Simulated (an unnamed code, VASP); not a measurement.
# MoS2: VASP beside the unnamed code

Aim: how closely do two programs agree when they are given the same cell, functional and k mesh? Of the first pair: The structure shown is the start of the unnamed-code relaxation below; VASP solves that cell, so the two are compared at the walk's first step.

Method: plane waves, with VASP 6.6.1 beside it; PBE, in the unnamed code.

## (1) Set-up

The cell holds 3 atoms: 1 Mo and 2 S. Cell: a = 3.122 Å, b = 3.122 Å, c = 29.917 Å, α = 90.0°, β = 90.0°, γ = 120.0°. Vacuum lies along c. The height across the vacuum is the one that the program set for its solve, not the one typed.

## (2) the unnamed code: relaxation, PBE

The unnamed code runs on its default PAW (the set named soft_2) files.

The two programs are compared at the cell with which this relaxation starts, whose forces are those of its first step.

Contents of input.yaml:

```yaml
crystal:
  lattice:
    - [3.12189991, 0.0, 0.0]
    - [-1.56094996, 2.70364463, 0.0]
    - [0.0, 0.0, 19.11892362]
  atoms:
    - { symbol: Mo, position: [0.66666667, 0.33333333, 0.5] }
    - { symbol: S, position: [0.0, 0.0, 0.5799877] }
    - { symbol: S, position: [0.0, 0.0, 0.4200123] }
  periodic: [true, true, false]
kpoints:
  mp_grid: { grid: [10, 10, 1] }
scf:
  occupations: { method: fermi_dirac, width: 0.05 }
hamiltonian:
  xc: pbe
  pseudopotentials: { kind: paw }
output:
  forces: true
  stress: true
relax:
  f_tol: 0.02
  max_steps: 50
  cell: {}
```

Command:

```console
$ dft run input.yaml --threads 4 --pin off --max-ram 8192MiB --backend cpu --events-out ev --progress --plain --runs-dir out
```

Numbers of over 12 decimals in the logs are rounded to 6 here.

The program printed:

```text
Warning: crystal.periodic: the lattice vector that does not repeat stood 0.000° off the slab's normal, 19.119 Å along it as the deck builds it. The run solves the slab on a vector along the normal, 29.917 Å long, with every atom where it was (on the deck's vector they left 16.06 Å outside them, and the widest stretch free of ions among them is 1.53 Å). A fractional position that the run reports is one of the run's ce [...]
crystal.periodic: the lattice vector that does not repeat stood 0.000° off the slab's normal, 19.119 Å along it as the deck builds it. The run solves the slab on a vector along the normal, 29.917 Å long, with every atom where it was (on the deck's vector they left 16.06 Å outside them, and the widest stretch free of ions among them is 1.53 Å). A fractional position that the run reports is one of the run's cell, which [...]
Engine: dft, x86_64-unknown-linux-gnu
Pseudopotentials: kind: paw
Pseudopotential: Mo, paw, valence charge 14, recommended cutoff 420 eV (normal), Mo.paw
Pseudopotential: S, paw, valence charge 6, recommended cutoff 420 eV (normal), S.paw
Functional definition: PBE
  parameter kappa = 0.804
  parameter beta = 0.066725
  exchange = pbe_x(kappa = kappa, mu = beta*pi^2/3)
  correlation = pbe_c(beta = beta)
Crystal: 3 atoms, lattice volume = 252.516 Å³
Basis set: ecut = 420 eV, 4923 PW (Γ), exchange–correlation on 48×48×400 points (8 copies of the dense FFT grid, shifted against one another)
Bands: 17, of which v1, the nominal top of the filled ones, is band 13 counted from 1 (12 counted from 0)
Symmetry: 12 space group operations
Space group: P-6m2 (ITA 187), of the structure as read, at distance tolerance 6.3e-5 Å
k-points: 14 of 100 (time reversal used)
Non-local potential: Mo, projectors of the file, l = 0: 3, l = 1: 2, l = 2: 2, l = 3: 1
Non-local potential: S, projectors of the file, l = 0: 2, l = 1: 2, l = 2: 2
PAW form: soft (Blöchl's): semilocal exchange-correlation on the pseudo side does not see the compensation charge
PAW one-centre angular grid: Mo, 590 points (default); XC on 64 Gauss nodes
PAW one-centre angular grid: S, 110 points (default); XC on 64 Gauss nodes
Initial density: superposition of atomic densities (neutral atoms: chi_scale 0, normalization atom), corrected by the library's trained network
Initial wavefunctions: pseudopotential atomic-orbital guess
Functional: x = pbe(κ = 0.804, μ = 0.219515), c = pbe(β = 0.066725)
SCF iter   1: F=—  HF=-6762.712267 eV  |F-HF|=—  |Δ(HF+E_count)|=         —  Δρ=2.78e-3  dr2=1.29e-2  ethr=1.77e-3  ⟨swp⟩=15.4  Hψ=2460  notcnv=0
preconditioner: auto → none  [insulator: Δε(μ)=1.922 eV  Ē_g=8.391 eV  σ=0.050 eV  W_gap=1.00  n_scr=16 (ndim 8)  ℏωp=9.9 eV  f_vac=0.766  D(μ)=0.00/eV (n_scr^D=0)  ε∞_Penn≈2.4]
SCF iter   2: F=—  HF=-6762.723294 eV  |F-HF|=—  |Δ(HF+E_count)|=   1.10e-2  Δρ=2.64e-3  dr2=4.27e-2  ethr=4.94e-5  ⟨swp⟩=4.1  Hψ=803  notcnv=0
[...]
Initial density: handed on by an earlier stage of this run
Initial wavefunctions: those handed on with the density
iter 1 solved again at ethr=1.82e-4 eV; its pass at ethr=3.10e-3 eV (dr2=4.74e-2 eV) is discarded
SCF iter   1: F=—  HF=-6762.821235 eV  |F-HF|=—  |Δ(HF+E_count)|=         —  Δρ=2.33e-3  dr2=4.06e-2  ethr=1.82e-4  ⟨swp⟩=2.0  Hψ=2198  notcnv=0
preconditioner: auto → none  [insulator: Δε(μ)=1.921 eV  Ē_g=8.033 eV  σ=0.050 eV  W_gap=1.00  n_scr=16 (ndim 8)  ℏωp=9.7 eV  f_vac=0.765  D(μ)=0.00/eV (n_scr^D=0)  ε∞_Penn≈2.5]
SCF iter   2: F=—  HF=-6762.841523 eV  |F-HF|=—  |Δ(HF+E_count)|=   2.03e-2  Δρ=4.68e-3  dr2=1.96e-1  ethr=1.56e-4  ⟨swp⟩=4.0  Hψ=608  notcnv=0  recentre
SCF iter   3: F=—  HF=-6762.815557 eV  |F-HF|=—  |Δ(HF+E_count)|=   2.60e-2  Δρ=1.09e-3  dr2=5.20e-3  ethr=1.56e-4  ⟨swp⟩=3.6  Hψ=596  notcnv=0
SCF iter   4: F=—  HF=-6762.814957 eV  |F-HF|=—  |Δ(HF+E_count)|=   6.00e-4  Δρ=3.22e-4  dr2=1.75e-4  ethr=2.00e-5  ⟨swp⟩=3.0  Hψ=476  notcnv=0
SCF iter   5: F=—  HF=-6762.814815 eV  |F-HF|=—  |Δ(HF+E_count)|=   1.43e-4  Δρ=1.05e-4  dr2=1.35e-5  ethr=6.75e-7  ⟨swp⟩=3.4  Hψ=525  notcnv=0
SCF iter   6: F=—  HF=-6762.814818 eV  |F-HF|=—  |Δ(HF+E_count)|=   2.97e-6  Δρ=4.20e-5  dr2=2.16e-6  ethr=5.21e-8  ⟨swp⟩=3.3  Hψ=470  notcnv=0
SCF iter   7: F=-6762.814818 eV  HF=-6762.814818 eV  |F-HF|=4.17e-9  |Δ(HF+E_count)|=   2.27e-7  Δρ=2.54e-6  dr2=1.30e-8  ethr=1.15e-9  ⟨swp⟩=5.3  Hψ=1427  notcnv=0
SCF 2 converged in 7 iterations: F = -6762.814818 eV  dr2 = 1.30e-8
relax step   2: F+E_penalty+E_count = -6762.81481800 eV  Δ(F+E_penalty+E_count) = -9.463e-2 eV  max|allowed force component| = 1.170e-1 eV/Å  Δτ_max = 0.0416 Å  P = +0.062 N/m  Ω = 261.857 Å³  energy of the carried Pulay correction = -2.305e-4 eV  fix = [c, alpha, beta]  reactions: c +0.000 N/m  (7 SCF iters, dr2 threshold 3.00e-7 eV, accepted)
[...]
relax step   3: F+E_penalty+E_count = -6762.81533863 eV  Δ(F+E_penalty+E_count) = -5.206e-4 eV  max|allowed force component| = 4.741e-2 eV/Å  Δτ_max = 0.0128 Å  P = -0.223 N/m  Ω = 263.783 Å³  energy of the carried Pulay correction = -2.770e-4 eV  fix = [c, alpha, beta]  reactions: c -0.000 N/m  (6 SCF iters, dr2 threshold 3.00e-7 eV, accepted)
[...]
relax step   4: F+E_penalty+E_count = -6762.81581397 eV  Δ(F+E_penalty+E_count) = -4.753e-4 eV  max|allowed force component| = 1.997e-3 eV/Å  Δτ_max = 0.0046 Å  P = -0.011 N/m  Ω = 262.798 Å³  energy of the carried Pulay correction = -2.532e-4 eV  fix = [c, alpha, beta]  reactions: c -0.000 N/m  (6 SCF iters, dr2 threshold 1.40e-7 eV, accepted)
[...]
relax step   5: F+E_penalty+E_count = -6762.81605408 eV  Δ(F+E_penalty+E_count) = -2.401e-4 eV  max|allowed force component| = 2.095e-3 eV/Å  Δτ_max = 0.0000 Å  P = -0.012 N/m  Ω = 262.798 Å³  fix = [c, alpha, beta]  reactions: c -0.000 N/m  stress off target by 1.17e-2 N/m on what of the cell is left free  SCF on the basis re-selected at this cell (its energy is not comparable with the rows above)  (6 SCF iters)
basis re-selected at this cell: Δ(F+E_penalty+E_count) = -2.401e-4 eV, ΔP = -0.000 N/m vs the last step (what re-selecting the basis moved, of the pressure what is left beyond the Pulay correction that the steps carried, after the strain that the cell walked since its last selection, with what the two solves' SCF thresholds leave and, on support functions, any second-order correction that the steps lacked; it is no m [...]
SCF converged after 6 iterations
Free energy (F): -6762.816054 eV
Harris-Foulkes:  -6762.816054 eV  (|F-HF|=5.48e-9)
Internal energy: -6762.816054 eV  (E = F + TS)
E sigma→0 (E₀):  -6762.816054 eV
Fermi energy:    -5.065532 eV
--- Per-component energies (eV) ---
  E_band       = -576.057242
  E_kinetic    = 654.885346
  E_local      = -43927.429083  (includes V_loc(G=0)·N_el)
  E_nonlocal   = 199.060938
  E_hartree    = 21527.515718
  E_xc         = -378.031246
  E_vxc        = -404.338974  (∫ρ·V_xc dr)
  E_paw        = -4401.470092  (= ΣΔE_a)
  E_vpaw       = -153.267221  (= ΣTr[D̂ρ^β])
  E_aug_tail   = 0.000043  (compensation charges beyond the density's cutoff)
  E_ewald      = 19562.652322
  E_smearing   = -0.000000  (= −TS)
  E_closure    = -0.000000  (closes the sum)
  Σ components = -6762.816054   (vs F -6762.816054, Δ=0.00e0)
--- Forces (eV/Å), atoms counted from 1 ---
  atom   1  Mo     0.00000000    -0.00000000     0.00000000
  atom   2  S      0.00000000     0.00000000    -0.00209538
  atom   3  S      0.00000000     0.00000000     0.00209538
  max |Σ_I F_I| component: 5.12e-17 eV/Å
--- 2D stress c σ (N/m, compression-positive) ---
       -0.011683      -0.000000      -0.000000
       -0.000000      -0.011683      -0.000000
       -0.000000      -0.000000      -0.000000
  P = ½ c Tr σ = -0.0117 N/m
--- Relaxed structure (4 steps of the walk, 4 accepted, 1 SCFs on fresh bases) ---
  F+E_penalty+E_count = -6762.81605408 eV   max|allowed force component| = 2.095e-3 eV/Å   (the final SCF, on the basis selected at the relaxed cell)
  cell:  # Å, volume = 262.7976 Å³
    - [3.184825, 2.944936330195944e-9, 0]
    - [-1.592412, 2.758139, 0]
    - [0, 0, 29.917115]
  atoms:
    - { symbol: Mo, position: [0.666667, 0.333333, 0.319532] }
    - { symbol: S, position: [2.4671622746470687e-17, 3.70074342231036e-17, 0.371767] }
    - { symbol: S, position: [2.4671622746470687e-17, 3.70074342231036e-17, 0.267296] }
```

Wall time 6.2 s (4 threads of AMD EPYC 7R43 (Zen 3), shared host); peak memory 0.56 GiB.

## (3) VASP: single point, PBE, start cell, pair 1

The same cell, functional, mesh and smearing now go to VASP, with its own data sets.

Lines of VASP's logs that name or quote its potential files are left out.

Contents of INCAR:

```
SYSTEM = MoS2
PREC = Accurate
ENCUT = 400
EDIFF = 1E-06
NELM = 120
ISMEAR = -1
SIGMA = 0.05
LREAL = .FALSE.
ALGO = Normal
GGA = PE
NBANDS = 19
LASPH = .TRUE.
LORBIT = 11
LWAVE = .FALSE.
LCHARG = .FALSE.
ISIF = 2
LDIPOL = .TRUE.
IDIPOL = 3
DIPOL = 0.5 0.5 0.32
LVHAR = .TRUE.
GGA_COMPAT = .FALSE.
EFERMI = MIDGAP
NELMDL = -8
KPAR = 2
```

Contents of POSCAR:

```
MoS2
1.0
    3.1219000000      0.0000000000      0.0000000000
   -1.5609500000      2.7036450000      0.0000000000
    0.0000000000      0.0000000000     29.9171150000
Mo S
1 2
Direct
    0.6666666667      0.3333333333      0.3195315457
    0.0000000000      0.0000000000      0.3706487407
    0.0000000000      0.0000000000      0.2684143508
```

Contents of KPOINTS:

```
Automatic mesh
0
Gamma
10 10 1
0 0 0
```

PAW data sets: Mo_sv and S (PBE family, release 64).

Command:

```console
$ mpirun -np 2 vasp_std
```

The program printed:

```text
[banner, memory and clock lines left out]
running    2 mpi-ranks, on    1 nodes
 distrk:  each k-point on    1 cores,    2 groups
 distr:  one band on    1 cores,    1 groups

 POSCAR found type information on POSCAR MoS
 POSCAR found :  2 types and       3 ions
 LDA part: xc-table for (Slater+PW92), standard interpolation
 POSCAR, INCAR and KPOINTS ok, starting setup
 FFT: planning ... GRIDC
 FFT: planning ... GRID_SOFT
 FFT: planning ... GRID
 WAVECAR not read
 entering main loop
       N       E                     dE             d eps       ncg     rms          rms(c)
DAV:   1     0.134308948513E+03    0.13431E+03   -0.11933E+04   756   0.844E+02
DAV:   2    -0.112577066543E+02   -0.14557E+03   -0.14119E+03   754   0.197E+02
DAV:   3    -0.230268931520E+02   -0.11769E+02   -0.11725E+02   739   0.528E+01
DAV:   4    -0.231510939921E+02   -0.12420E+00   -0.12380E+00   702   0.626E+00
DAV:   5    -0.231536697465E+02   -0.25758E-02   -0.25753E-02   715   0.849E-01
DAV:   6    -0.231537551729E+02   -0.85426E-04   -0.85425E-04   727   0.140E-01
DAV:   7    -0.231537591071E+02   -0.39342E-05   -0.39339E-05   724   0.264E-02
DAV:   8    -0.231537593195E+02   -0.21234E-06   -0.21241E-06   682   0.565E-03    0.270E+01
DAV:   9    -0.220714840424E+02    0.10823E+01   -0.95049E+00   557   0.196E+01    0.966E+00
DAV:  10    -0.219338440894E+02    0.13764E+00   -0.43413E+00   581   0.123E+01    0.637E+00
DAV:  11    -0.217585420311E+02    0.17530E+00   -0.96858E-01   601   0.618E+00    0.167E+00
DAV:  12    -0.217589489695E+02   -0.40694E-03   -0.34963E-02   647   0.114E+00    0.922E-01
DAV:  13    -0.217548523092E+02    0.40967E-02   -0.18997E-02   600   0.898E-01    0.116E-01
DAV:  14    -0.217545301136E+02    0.32220E-03   -0.73607E-04   651   0.192E-01    0.647E-02
[...]
DAV:  19    -0.217547891051E+02   -0.72964E-04   -0.56429E-06   602   0.129E-02    0.678E-03
DAV:  20    -0.217548342130E+02   -0.45108E-04   -0.27959E-06   542   0.785E-03    0.165E-03
DAV:  21    -0.217548618177E+02   -0.27605E-04   -0.10005E-06   556   0.309E-03    0.173E-03
DAV:  22    -0.217548748492E+02   -0.13031E-04   -0.52174E-07   522   0.189E-03    0.589E-04
DAV:  23    -0.217548809138E+02   -0.60646E-05   -0.14565E-07   466   0.119E-03    0.430E-04
DAV:  24    -0.217548863160E+02   -0.54022E-05   -0.19262E-07   500   0.103E-03    0.292E-04
DAV:  25    -0.217548873928E+02   -0.10768E-05   -0.94431E-09   380   0.436E-04    0.392E-04
DAV:  26    -0.217548881921E+02   -0.79924E-06   -0.16586E-08   387   0.497E-04
   1 F= -.21754888E+02 E0= -.21754888E+02  d E =-.536203E-09
```

Hardware: 2 MPI ranks of Intel Xeon Platinum 8488C (Sapphire Rapids), shared host.

(Part 1 of 2 ends here.)

[Lines on the potential files, build, host, timing and source positions are cut from VASP's logs without a mark.]

[Logs are printed without paths, hosts, clocks, repeated set-up lines and the standing remarks that a program may print on its own settings, such as how far it seeks lower states.]

[Hosts, paths, dates, database ids (printed as entryN), source tags and the programs' standing remarks are cut or masked in the printed files.]

[VASP runs that did not converge can be left out without a line of their own.]
